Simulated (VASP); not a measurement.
# Vibrations of ZrSe2: a test of the settings, part 3 of 3

How far do the zone-centre frequencies of ZrSe2 depend on the numerical settings? The starting structure is a computed structure from the Materials Project.

VASP 6.6.1.

Results so far: reference A2u 252.5 cm⁻¹; a 5×5×3 mesh A2u 255.0 cm⁻¹; a cutoff of 230 eV A2u 252.5 cm⁻¹.

## Step 5: Modes with a 12×12×6 mesh

Level of this step: LDA; plane waves and PAW (Zr_sv, Se) (VASP).

Against step 2 the input has a 12×12×6 mesh.

INCAR

```
SYSTEM = ZrSe2
PREC = Accurate
ENCUT = 450
EDIFF = 1E-08
NELM = 100
ISMEAR = 0
SIGMA = 0.03
LREAL = .FALSE.
ALGO = Normal
GGA = CA
NBANDS = 18
LASPH = .TRUE.
LORBIT = 11
LWAVE = .FALSE.
LCHARG = .FALSE.
KPAR = 4
IBRION = 8
LEPSILON = .TRUE.
LPEAD = .TRUE.
ISIF = 2
```

POSCAR

```
ZrSe2
1.0
    3.6975232971      0.0000000000      0.0000000000
   -1.8487616485      3.2021491063      0.0000000000
    0.0000000000      0.0000000000      5.9491013554
Zr Se
1 2
Direct
    0.0000000000      0.0000000000      0.0000000000
    0.3333333333      0.6666666667      0.2664496670
    0.6666666667      0.3333333333      0.7335503330
```

KPOINTS

```
Automatic mesh
0
Gamma
12 12 6
0 0 0
```

The projector-augmented-wave data sets are Zr_sv and Se (LDA family, release 64).

On the command line:

```console
$ mpirun -np 4 vasp_std
```

The log of the run:

```text
[... set-up lines as in an earlier step ...]
 entering main loop
       N       E                     dE             d eps       ncg     rms          rms(c)
DAV:   1     0.148893298911E+03    0.14889E+03   -0.10929E+04  3608   0.110E+03
DAV:   2    -0.146130083548E+02   -0.16351E+03   -0.16024E+03  4646   0.270E+02
DAV:   3    -0.229201858130E+02   -0.83072E+01   -0.82690E+01  5830   0.551E+01
DAV:   4    -0.231288602670E+02   -0.20867E+00   -0.20843E+00  5096   0.705E+00
[...]
DAV:  14    -0.216578314028E+02   -0.28466E-07   -0.27397E-07  4690   0.322E-03    0.149E-03
DAV:  15    -0.216578313907E+02    0.12125E-07   -0.50490E-08  4042   0.156E-03    0.350E-04
DAV:  16    -0.216578313909E+02   -0.25830E-09   -0.52529E-09  2334   0.415E-04
   1 F= -.21657831E+02 E0= -.21657707E+02  d E =-.247881E-03
 Linear response reoptimize wavefunctions to high precision
DAV:   1    -0.216578313911E+02   -0.20077E-09   -0.71427E-10  2388   0.185E-04
DAV:   2    -0.216578313911E+02    0.12960E-10   -0.11279E-10  2246   0.690E-05
 Linear response to external field (no local field effect), progress :
[...]
RMM:  16    -0.811705894293E-01   -0.57953E-08   -0.56256E-08 40851   0.708E-05    0.213E-06
 first order change of Fermi-energy   0.27622E-05
 force on displaced ion       2 direction 1 :  -3.802   0.001   0.001
 Born effective charge ion    2 direction 1 :   7.131   0.000   0.000
 Linear response progress:
  Degree of freedom:   4/  4
       N       E                     dE             d eps       ncg     rms          rms(c)
RMM:   1    -0.108244458983E+00   -0.10824E+00   -0.16019E-02  9050   0.133E+00
RMM:   2    -0.998377511012E-01    0.84067E-02   -0.51627E-03  6986   0.366E-01    0.173E-01
RMM:   4    -0.100178617330E+00   -0.17647E-03   -0.23068E-04  7766   0.604E-02    0.425E-02
RMM:   5    -0.100260088096E+00   -0.81471E-04   -0.61089E-05  8022   0.331E-02    0.107E-02
[...]
RMM:  14    -0.100251190531E+00   -0.12895E-07    0.17880E-07  9079   0.113E-04    0.923E-06
RMM:  15    -0.100251215218E+00   -0.24688E-07   -0.28382E-08  8753   0.872E-05    0.415E-06
RMM:  16    -0.100251209017E+00    0.62017E-08    0.35148E-09  8910   0.704E-05    0.321E-06
 first order change of Fermi-energy  -0.57389E-01
 force on displaced ion       2 direction 3 :  -0.000   0.000  -8.857
 Born effective charge ion    2 direction 3 :   0.000   0.000   7.131
 Born effective charges drift removed
 Linear response finished
```

Wall time 12 min (4 MPI ranks of AMD EPYC 7R43, shared host); peak memory 4.2 GiB; 47 min of CPU time.

Parts of OUTCAR (step 5):

```text
  Total       -0.0135820     -0.0135820     -0.0013116     -0.0000000      0.0000000      0.0000000
  in kB       -0.3089377     -0.3089377     -0.0298339     -0.0000000      0.0000000      0.0000000
  external PRESSURE =      -0.2159031 kB  Pullay stress =       0.0000000 kB

 POSITION                                       TOTAL-FORCE (eV/Angst)
 -----------------------------------------------------------------------------------
      0.00000      0.00000      0.00000        -0.000000      0.000000      0.000000
     -0.00000      2.13477      1.58514         0.000000     -0.000000      0.004288
      1.84876      1.06738      4.36397        -0.000000      0.000000     -0.004288
 -----------------------------------------------------------------------------------
    total drift:                               -0.000000     -0.000000      0.000000

 MACROSCOPIC STATIC DIELECTRIC TENSOR IONIC CONTRIBUTION
 ------------------------------------------------------
           8.081190     0.000000    -0.000000
           0.000000     8.081190    -0.000000
          -0.000000    -0.000000     1.725646
 ------------------------------------------------------

[... 2 parts as in an earlier step ...]

[... 1 further part left out ...]
```

The log as kept lacks single lines of electronic cycles.

The dielectric tensor of 1.00 in OUTCAR stands for a response that wasn't computed and is no result.

With a 12×12×6 mesh the modes are A2u 252.9, A1g 193.8, Eg 145.6, Eu 116.9 cm⁻¹; the largest shift is -1.4 cm⁻¹, in A1g, from the reference.

## Step 6: Modes with finite displacements

Against step 2 the input has IBRION = 6, NFREE = 2, POTIM = 0.015, no LEPSILON and no LPEAD (also changed: NSW).

Changes to INCAR since step 5:

```diff
@@ -16,5 +16,6 @@
 KPAR = 4
-IBRION = 8
-LEPSILON = .TRUE.
-LPEAD = .TRUE.
+IBRION = 6
+NFREE = 2
+POTIM = 0.015
+NSW = 1
 ISIF = 2
```

POSCAR is that of step 5.

KPOINTS

```
Automatic mesh
0
Gamma
10 10 6
0 0 0
```

On the command line:

```console
$ mpirun -np 4 vasp_std
```

The log of the run:

```text
[... set-up lines as in an earlier step ...]
 entering main loop
       N       E                     dE             d eps       ncg     rms          rms(c)
[... 15 cycles as in an earlier step ...]
   1 F= -.21656584E+02 E0= -.21656484E+02  d E =-.199015E-03
[... from here on, the cycles between the ionic steps are left out ...]
   2 F= -.21656269E+02 E0= -.21656174E+02  d E =-.190502E-03
   3 F= -.21656269E+02 E0= -.21656174E+02  d E =-.190476E-03
   4 F= -.21655061E+02 E0= -.21654963E+02  d E =-.195264E-03
   5 F= -.21655061E+02 E0= -.21654963E+02  d E =-.195271E-03
   6 F= -.21656154E+02 E0= -.21656054E+02  d E =-.201190E-03
   7 F= -.21656154E+02 E0= -.21656054E+02  d E =-.201168E-03
   8 F= -.21655593E+02 E0= -.21655467E+02  d E =-.252278E-03
   9 F= -.21655567E+02 E0= -.21655482E+02  d E =-.170339E-03
 Finite differences progress:
  Degree of freedom:   4/  4
  Displacement:        2/  2
  Total:               8/  8
```

Elapsed: 3.3 min, on 4 MPI ranks; peak memory 2.1 GiB.

From OUTCAR (step 6):

```text
  Total        0.1378622      0.1378622      0.2214516      0.0000000      0.0000000      0.0000000
  in kB        3.1358263      3.1358263      5.0371590      0.0000000      0.0000000      0.0000000
  external PRESSURE =       3.7696039 kB  Pullay stress =       0.0000000 kB

 POSITION                                       TOTAL-FORCE (eV/Angst)
 -----------------------------------------------------------------------------------
      0.00000      0.00000      0.00000         0.000000      0.000000     -0.102019
     -0.00000      2.13477      1.57014        -0.000000      0.000000      0.135068
      1.84876      1.06738      4.36397         0.000000      0.000000     -0.033048
 -----------------------------------------------------------------------------------
    total drift:                                0.000000     -0.000000      0.000038

  FREE ENERGIE OF THE ION-ELECTRON SYSTEM (eV)
  ---------------------------------------------------
  free  energy   TOTEN  =       -21.6555667368 eV

  energy  without entropy=      -21.6553963979  energy(sigma->0) =      -21.65548157

[... 2 parts as in an earlier step ...]

[... 1 further part left out ...]
[key lines of the parts left out:]
E-fermi :   5.2970
```

The last energy, forces and stress in OUTCAR belong to the last displaced cell, not to that of POSCAR.

With finite displacements the modes are A2u 252.3, A1g 195.2, Eg 146.6, Eu 114.7 cm⁻¹; the largest shift is -1.0 cm⁻¹, in Eu, from the reference.

## Step 7: The runs compared

```tsv
run	A2u	A1g	Eg	Eu	method	core minutes
reference	252.5	195.2	146.6	115.7	perturbation theory	30.2
a 5×5×3 mesh	255.0	189.3	137.2	65.1	perturbation theory	6.2
a cutoff of 230 eV	252.5	194.8	146.5	116.6	perturbation theory	9.4
a 12×12×6 mesh	252.9	193.8	145.6	116.9	perturbation theory	46.7
finite displacements	252.3	195.2	146.6	114.7	finite displacements	13.1
```

Modes are in cm⁻¹, degenerate ones as one, matched between runs by symmetry and order. A number in brackets counts the listed modes of one symmetry from the lowest. The symmetry labels come from an automatic analysis and can be wrong where levels nearly coincide. Core minutes are wall time times ranks of the run shown, on a shared host.

## Step 8: Summary of results

```json
{"A2u, reference": "252.5 cm⁻¹", "Eu, reference": "115.7 cm⁻¹", "A2u, a 5×5×3 mesh": "255.0 cm⁻¹", "Eu, a 5×5×3 mesh": "65.1 cm⁻¹", "A2u, a cutoff of 230 eV": "252.5 cm⁻¹", "Eu, a cutoff of 230 eV": "116.6 cm⁻¹", "A2u, a 12×12×6 mesh": "252.9 cm⁻¹", "Eu, a 12×12×6 mesh": "116.9 cm⁻¹", "A2u, finite displacements": "252.3 cm⁻¹", "Eu, finite displacements": "114.7 cm⁻¹"}
```

The largest change comes with a 5×5×3 mesh: -50.6 cm⁻¹ in Eu. On finer settings the modes change by up to -1.4 cm⁻¹ in A1g with a 12×12×6 mesh, not denser along every axis. These runs have no gap; if the crystal is a semiconductor, they miss the splitting of its polar modes and hang more on mesh and smearing. Other changes move the modes by more: -50.6 cm⁻¹ in Eu with a 5×5×3 mesh. The dielectric constants and Born charges in the logs aren't compared here; at a small gap they can be far off, and in a run without a gap they mean nothing. Further runs on this material are not shown.

[Lines on the potential files, build, host, timing and source positions are cut from VASP's logs without a mark.]

[Logs are printed without paths, hosts, clocks, repeated set-up lines and the standing remarks that a program may print on its own settings, such as how far it seeks lower states.]

[Hosts, paths, dates, database ids (printed as entryN), source tags and the programs' standing remarks are cut or masked in the printed files.]
